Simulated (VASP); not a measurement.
# SbAs (R-3m) in VASP: notebook, part 3 of 3

VASP 6.6.1.

### Step 6. Electric field gradients, PBEsol (25.60 Å³/atom)

This run uses another cell than the first one, of 25.60 Å³/atom.

Contents of INCAR:

```
SYSTEM = SbAs
PREC = Accurate
ENCUT = 520
EDIFF = 1E-8
ISMEAR = -1
SIGMA = 0.05
LREAL = .FALSE.
LASPH = .TRUE.
NELM = 60
ALGO = Normal
ISIF = 2
LWAVE = .FALSE.
LCHARG = .FALSE.
GGA = PS
LEFG = .TRUE.
NBANDS = 12
```

Contents of KPOINTS:

```
Automatic mesh
0
G
  11 11 11
  0 0 0
```

Contents of POSCAR:

```
SbAs
1.0
    2.0194357829      1.1659217929      3.6243311845
   -2.0194357829      1.1659217929      3.6243311845
    0.0000000000     -2.3318435858      3.6243311845
Sb As
1 1
Direct
    0.5000000000      0.5000000000      0.5000000000
    0.0000000000      0.0000000000      0.0000000000
```

Potentials or basis: VASP PAW PBE potentials, release 64 (Sb, As).

The run is started by

```bash
> cat potpaw_PBE.64/Sb/POTCAR potpaw_PBE.64/As/POTCAR > POTCAR
> mpirun -np 1 vasp_std > vasp.out
```

OUTCAR:

```text
SYSTEM = SbAs
   PREC = Accurate
   ENCUT = 520
   EDIFF = 1E-8
   ISMEAR = -1
   LREAL = .FALSE.
   LASPH = .TRUE.
   NELM = 60
   ISIF = 2
   GGA = PS

 ion  position               nearest neighbor table
   1  0.500  0.500  0.500-   2 2.95   2 2.95   2 2.95   2 2.95   2 2.95   2 2.95
   2  0.000  0.000  0.000-   1 2.95   1 2.95   1 2.95   1 2.95   1 2.95   1 2.95

  LATTYP: Found a trigonal (rhomboedric) cell.
 ALAT       =     4.3096718023
 COS(alpha) =     0.5608613182

  Lattice vectors:

 A1 = (   2.0194357829,   1.1659217929,   3.6243311845)
 A2 = (  -2.0194357829,   1.1659217929,   3.6243311845)
 A3 = (   0.0000000000,  -2.3318435858,   3.6243311845)

Analysis of symmetry for initial positions (statically):
=====================================================================
 Subroutine PRICEL returns:
 Original cell was already a primitive cell.

 Routine SETGRP: Setting up the symmetry group for a
 trigonal (rhombohedral) supercell.

 Subroutine GETGRP returns: Found 12 space group operations
 (whereof 12 operations were pure point group operations)
 out of a pool of 12 trial point group operations.

The static configuration has the point symmetry D_3d.

Analysis of symmetry for dynamics (positions and initial velocities):
=====================================================================
 Subroutine PRICEL returns:
 Original cell was already a primitive cell.

 Routine SETGRP: Setting up the symmetry group for a
 trigonal (rhombohedral) supercell.

 Subroutine GETGRP returns: Found 12 space group operations
 (whereof 12 operations were pure point group operations)
 out of a pool of 12 trial point group operations.

The dynamic configuration has the point symmetry D_3d.

 Subroutine INISYM returns: Found 12 space group operations
 (whereof 12 operations are pure point group operations),
 and found     1 'primitive' translations

----------------------------------------------------------------------------------------

                                     Primitive cell

  volume of cell :      51.2010

  direct lattice vectors                    reciprocal lattice vectors
     2.019435783  1.165921793  3.624331184     0.247593909  0.142948410  0.091970992
    -2.019435783  1.165921793  3.624331184    -0.247593909  0.142948410  0.091970992
     0.000000000 -2.331843586  3.624331184     0.000000000 -0.285896820  0.091970992

  length of vectors
     4.309671802  4.309671802  4.309671802     0.300325915  0.300325915  0.300325915

  position of ions in fractional coordinates (direct lattice)
     0.500000000  0.500000000  0.500000000
     0.000000000  0.000000000  0.000000000

  ion indices of the primitive-cell ions
   primitive index   ion index
                 1           1
                 2           2

----------------------------------------------------------------------------------------

 KPOINTS: Automatic mesh

[... 83 lines left out ...]
   EFERMI_NEDOS =   21; number of points for ismear=-14 and -15
   IALGO  =     38    algorithm
   IMIX   =      4    mixing-type and parameters
     AMIX     =   0.40;   BMIX     =  1.00
     AMIX_MAG =   1.60;   BMIX_MAG =  1.00
  volume/ion in A,a.u.               =      25.60       172.76
  Fermi-wavevector in a.u.,A,eV,Ry     =   0.949836  1.794930 12.275019  0.902188
  Thomas-Fermi vector in A             =   2.078156
   LORBIT       =      0    0 simple, 1 ext, 2 COOP (PROOUT), +10 PAW based schemes
   GGA     = PS    functional components
   LHFCALC =     F    Hartree Fock is set to
   AEXX    =    0.0000 exact exchange contribution
   IVDW    =     0    specifies the selected vdW correction
   LEPSILON=     F    determine dielectric tensor
   LRPA    =     F    only Hartree local field effects (RPA)
 non-spin polarized calculation
  energy-cutoff  :      520.00
  volume of cell :       51.20
 maximum number of plane-waves:      1406
   NGX = 15   NGY = 15   NGZ = 15

 number of electron      10.0000000 magnetization

 Free energy of the ion-electron system (eV)
  ---------------------------------------------------
  ext. energy  EPLUGINS =         0.00000000
  ---------------------------------------------------
  free energy    TOTEN  =        -9.53775970 eV

  energy without entropy =       -9.52982955  energy(sigma->0) =       -9.53379462

 E-fermi :   6.1044     XC(G=0):  -9.9630

 val. band max:        6.0886752030   @ k =  -0.4545   0.4545   0.3636
 cond. band min:       6.1090349431   @ k =   0.3636   0.3636   0.3636
 fundamental gap:      0.0203597401
 Fermi energy:         6.1043625317

 k-point     1 :       0.0000    0.0000    0.0000
  band No.  band energies     occupation
      1      -7.1608      2.00000
      2       0.9007      2.00000
      3       3.7090      2.00000
      4       4.8806      2.00000
      5       4.8806      2.00000
      6       9.6419      0.00000
      7       9.6419      0.00000
      8      10.0737      0.00000
      9      10.8453      0.00000
     10      11.9730      0.00000
     11      11.9730      0.00000
     12      13.8518      0.00000
[... 331 lines left out ...]
 k-point    24 :      -0.1818    0.1818    0.0000
  band No.  band energies     occupation
      1      -6.1256      2.00000
      2      -1.3689      2.00000
      3       2.9675      2.00000
      4       5.2373      2.00000
      5       6.0617      1.40276
      6       6.2042      0.23920
      7       6.2408      0.12248
      8      10.4663      0.00000
      9      11.6415      0.00000
     10      12.3498      0.00000
     11      15.1369      0.00000
     12      15.8520      0.00000

 [... further k-points ...]

------------------------ aborting loop because EDIFF is reached ----------------------------------------

  FORCE on cell =-STRESS in cart. coord.  units (eV):
  Direction    XX          YY          ZZ          XY          YZ          ZX
  --------------------------------------------------------------------------------------
  -------------------------------------------------------------------------------------
  Total       -1.0273854     -1.0273854     -2.2943624      0.0000000     -0.0000000      0.0000000
  in kB      -32.1488447    -32.1488447    -71.7949666      0.0000000     -0.0000000      0.0000000
  external PRESSURE =     -45.3642187 kB  Pullay stress =       0.0000000 kB

 VOLUME and BASIS-vectors are now :
 -----------------------------------------------------------------------------
  energy-cutoff  :      520.00
  volume of cell :       51.20
      direct lattice vectors                 reciprocal lattice vectors
     2.019435783  1.165921793  3.624331184     0.247593909  0.142948410  0.091970992
    -2.019435783  1.165921793  3.624331184    -0.247593909  0.142948410  0.091970992
     0.000000000 -2.331843586  3.624331184     0.000000000 -0.285896820  0.091970992

 POSITION                                       TOTAL-FORCE (eV/Angst)
 -----------------------------------------------------------------------------------
      0.00000      0.00000      5.43650         0.000000     -0.000000      0.000000
      0.00000      0.00000      0.00000        -0.000000      0.000000      0.000000
 -----------------------------------------------------------------------------------
    total drift:                               -0.000000     -0.000000     -0.000000

  FREE ENERGIE OF THE ION-ELECTRON SYSTEM (eV)
  ---------------------------------------------------
  free  energy   TOTEN  =        -9.5377597025 eV

  energy  without entropy=       -9.5298295467  energy(sigma->0) =       -9.53379462

 Electric field gradients (V/A^2)
---------------------------------------------------------------------
 ion       V_xx      V_yy      V_zz      V_xy      V_xz      V_yz
---------------------------------------------------------------------
   1     -12.505   -12.505    25.010    -0.000    -0.000    -0.000
   2     -19.431   -19.431    38.861     0.000    -0.000    -0.000
---------------------------------------------------------------------

 Electric field gradients after diagonalization (V/A^2)
 (convention: |V_zz| > |V_xx| > |V_yy|)
----------------------------------------------------------------------
 ion       V_xx      V_yy      V_zz     asymmetry (V_yy - V_xx)/ V_zz
----------------------------------------------------------------------
   1     -12.505   -12.505    25.010       0.000
   2     -19.431   -19.431    38.861       0.000
----------------------------------------------------------------------

           NMR quadrupolar parameters

 Cq : quadrupolar parameter    Cq=e*Q*V_zz/h
 eta: asymmetry parameters     (V_yy - V_xx)/ V_zz
 Q  : nuclear electric quadrupole moment in mb (millibarn)
----------------------------------------------------------------------
 ion       Cq(MHz)       eta       Q (mb)
----------------------------------------------------------------------
   1       0.060       0.000       1.000
   2       0.094       0.000       1.000
----------------------------------------------------------------------
```

It took 2 min on 1 thread of Intel Xeon 8259CL, shared host; peak memory 0.25 GiB.

What came out:

```yaml
Free_energy: -9.5378 eV
Pressure: -4.5 GPa
Band_gap_on_the_k_mesh: zero (bands 5 and 6 overlap by 0.90 eV)
Largest_electric_field_gradient_by_atom: Sb +25.0; As +38.9 V/Å²
```

Stress tensor (GPa, compression positive):
```
-3.21  0.00  0.00
 0.00 -3.21  0.00
 0.00  0.00 -7.18
```

Levels at points of the mesh, in eV from the Fermi level:
```csv
k point,band 2,band 3,band 4,band 5,band 6,band 7,band 8,band 9
"(0.00, 0.00, 0.00)",-5.20,-2.40,-1.22,-1.22,3.54,3.54,3.97,4.74
```

Electric field gradients, principal values (V/Å²):
```csv
atom,least,middle,greatest (by size)
1 Sb,-12.505,-12.505,25.010
2 As,-19.431,-19.431,38.861
```

Caveat: the cell stands under tension; without QUAD_EFG the Cq values of the log hold for a quadrupole moment of 1 mb, not for the nuclei; the PAW data sets were made with another functional, which shifts forces and pressure a little; spin-orbit coupling is left out, which moves the levels of the heavy elements.

### Step 7. Electric field gradients, PBEsol (26.36 Å³/atom)

This run uses another cell than the first one, of 26.36 Å³/atom.

Contents of INCAR:

```
SYSTEM = SbAs
PREC = Accurate
ENCUT = 520
EDIFF = 1E-8
ISMEAR = -1
SIGMA = 0.05
LREAL = .False.
LASPH = .True.
NELM = 60
ALGO = Normal
ISIF = 2
LWAVE = .False.
LCHARG = .False.
GGA = PS
LEFG = .True.
NBANDS = 12
```

Contents of KPOINTS:

```
Automatic mesh
0
Gamma
  11 11 11
  0 0 0
```

Contents of POSCAR:

```
SbAs
1.0
    2.0392354355      1.1773531276      3.6598661092
   -2.0392354355      1.1773531276      3.6598661092
    0.0000000000     -2.3547062554      3.6598661092
Sb As
1 1
Direct
    0.5000000000      0.5000000000      0.5000000000
    0.0000000000      0.0000000000      0.0000000000
```

Potentials or basis: VASP PAW PBE potentials, release 64 (Sb, As).

The run is started by

```bash
> cat potpaw_PBE.64/Sb/POTCAR potpaw_PBE.64/As/POTCAR > POTCAR
> mpirun -np 1 vasp_std > vasp.out
```

OUTCAR:

```text
SYSTEM = SbAs
   PREC = Accurate
   ENCUT = 520
   EDIFF = 1E-8
   ISMEAR = -1
   LREAL = .False.
   LASPH = .True.
   NELM = 60
   ISIF = 2
   GGA = PS

 ion  position               nearest neighbor table
   1  0.500  0.500  0.500-   2 2.98   2 2.98   2 2.98   2 2.98   2 2.98   2 2.98
   2  0.000  0.000  0.000-   1 2.98   1 2.98   1 2.98   1 2.98   1 2.98   1 2.98

  LATTYP: Found a trigonal (rhomboedric) cell.
 ALAT       =     4.3519261811
 COS(alpha) =     0.5608613182

  Lattice vectors:

 A1 = (   2.0392354355,   1.1773531276,   3.6598661092)
 A2 = (  -2.0392354355,   1.1773531276,   3.6598661092)
 A3 = (   0.0000000000,  -2.3547062554,   3.6598661092)

Analysis of symmetry for initial positions (statically):
=====================================================================
 Subroutine PRICEL returns:
 Original cell was already a primitive cell.

 Routine SETGRP: Setting up the symmetry group for a
[... 550 lines left out ...]
  energy-cutoff  :      520.00
  volume of cell :       52.72
      direct lattice vectors                 reciprocal lattice vectors
     2.039235436  1.177353128  3.659866109     0.245189933  0.141560474  0.091078013
    -2.039235436  1.177353128  3.659866109    -0.245189933  0.141560474  0.091078013
     0.000000000 -2.354706255  3.659866109     0.000000000 -0.283120948  0.091078013

 POSITION                                       TOTAL-FORCE (eV/Angst)
 -----------------------------------------------------------------------------------
      0.00000     -0.00000      5.48980         0.000000      0.000000      0.000000
      0.00000      0.00000      0.00000        -0.000000     -0.000000     -0.000000
 -----------------------------------------------------------------------------------
    total drift:                               -0.000000     -0.000000     -0.000000

  FREE ENERGIE OF THE ION-ELECTRON SYSTEM (eV)
  ---------------------------------------------------
  free  energy   TOTEN  =        -9.4874387199 eV

  energy  without entropy=       -9.4794875909  energy(sigma->0) =       -9.48346316

 Electric field gradients (V/A^2)
---------------------------------------------------------------------
 ion       V_xx      V_yy      V_zz      V_xy      V_xz      V_yz
---------------------------------------------------------------------
   1     -12.457   -12.457    24.915    -0.000    -0.000     0.000
   2     -19.417   -19.417    38.833     0.000     0.000     0.000
---------------------------------------------------------------------

 Electric field gradients after diagonalization (V/A^2)
 (convention: |V_zz| > |V_xx| > |V_yy|)
----------------------------------------------------------------------
 ion       V_xx      V_yy      V_zz     asymmetry (V_yy - V_xx)/ V_zz
----------------------------------------------------------------------
   1     -12.457   -12.457    24.915       0.000
   2     -19.417   -19.417    38.833       0.000
----------------------------------------------------------------------

           NMR quadrupolar parameters

 Cq : quadrupolar parameter    Cq=e*Q*V_zz/h
 eta: asymmetry parameters     (V_yy - V_xx)/ V_zz
 Q  : nuclear electric quadrupole moment in mb (millibarn)
----------------------------------------------------------------------
 ion       Cq(MHz)       eta       Q (mb)
----------------------------------------------------------------------
   1       0.060       0.000       1.000
   2       0.094       0.000       1.000
----------------------------------------------------------------------
```

OSZICAR:

```text
N       E                     dE             d eps       ncg     rms          rms(c)
DAV:   1     0.225116774323E+02    0.22512E+02   -0.38122E+03  3504   0.675E+02
DAV:   2    -0.807728963964E+01   -0.30589E+02   -0.29445E+02  4872   0.102E+02
DAV:   3    -0.954946249759E+01   -0.14722E+01   -0.14510E+01  4340   0.213E+01
DAV:   4    -0.956090143164E+01   -0.11439E-01   -0.11428E-01  4000   0.222E+00
DAV:   5    -0.956099235215E+01   -0.90921E-04   -0.90920E-04  4364   0.225E-01    0.256E+00
DAV:   6    -0.948789754688E+01    0.73095E-01   -0.38604E-01  3784   0.179E+00    0.150E+00
DAV:   7    -0.948804880180E+01   -0.15125E-03   -0.17685E-02  4296   0.728E-01    0.668E-01
DAV:   8    -0.948746957936E+01    0.57922E-03   -0.20875E-03  3836   0.209E-01    0.891E-02
DAV:   9    -0.948743734404E+01    0.32235E-04   -0.51163E-04  4080   0.859E-02    0.421E-02
DAV:  10    -0.948743893319E+01   -0.15891E-05   -0.53110E-05  3964   0.391E-02    0.386E-03
DAV:  11    -0.948743905995E+01   -0.12676E-06   -0.17232E-06  4308   0.782E-03    0.310E-03
DAV:  12    -0.948743872408E+01    0.33587E-06   -0.13388E-07  4136   0.216E-03    0.289E-04
DAV:  13    -0.948743869455E+01    0.29533E-07   -0.22950E-08  3420   0.658E-04    0.214E-04
DAV:  14    -0.948743871429E+01   -0.19742E-07   -0.24964E-09  2216   0.266E-04    0.106E-04
DAV:  15    -0.948743871986E+01   -0.55641E-08   -0.15532E-10  2068   0.859E-05
   1 F= -.94874387E+01 E0= -.94834632E+01  d E =-.795113E-02
```

Wall time 1.9 min (1 thread of Intel Xeon 8259CL, shared host); peak memory 0.25 GiB.

Results:

| Item | Value |
| --- | --- |
| Free energy | -9.4874 eV |
| Pressure | -6.0 GPa |
| Band gap on the k mesh | zero (bands 5 and 6 overlap by 0.80 eV) |
| Largest electric field gradient by atom | Sb +24.9; As +38.8 V/Å² |

Electric field gradients, principal values (V/Å²):
| atom | least | middle | greatest (by size) |
| --- | --- | --- | --- |
| 1 Sb | -12.457 | -12.457 | 24.915 |
| 2 As | -19.417 | -19.417 | 38.833 |

Caveat: the cell stands under tension; without QUAD_EFG the Cq values of the log hold for a quadrupole moment of 1 mb, not for the nuclei; the PAW data sets were made with another functional, which shifts forces and pressure a little; spin-orbit coupling is left out, which moves the levels of the heavy elements.

### Step 8. The runs side by side

```tsv
cell	gap on the mesh (eV)	pressure (GPa)
a = 4.208 Å, angles 55.9°, 2 atoms	none	0.2
a = 4.267 Å, angles 55.9°, 2 atoms	none	-2.8
a = 4.310 Å, angles 55.9°, 2 atoms	none	-4.5
a = 4.352 Å, angles 55.9°, 2 atoms	none	-6.0
```

Alike in all rows: task electric field gradients; level PBEsol; potentials or basis VASP PAW PBE potentials, release 64 (Sb, As); no spin polarisation; k mesh 11 × 11 × 11; cutoff (eV) 520; smearing fermi-dirac 0.05 eV.

Caveats: the PAW data sets were made with another functional, which shifts forces and pressure a little; spin-orbit coupling is left out, which moves the levels of the heavy elements; the cell stands under tension (at least some runs).

Absolute energies hang on the potentials; compare differences alone.

The gap in the log of VASP goes by the Fermi energy; the results here count the filled bands.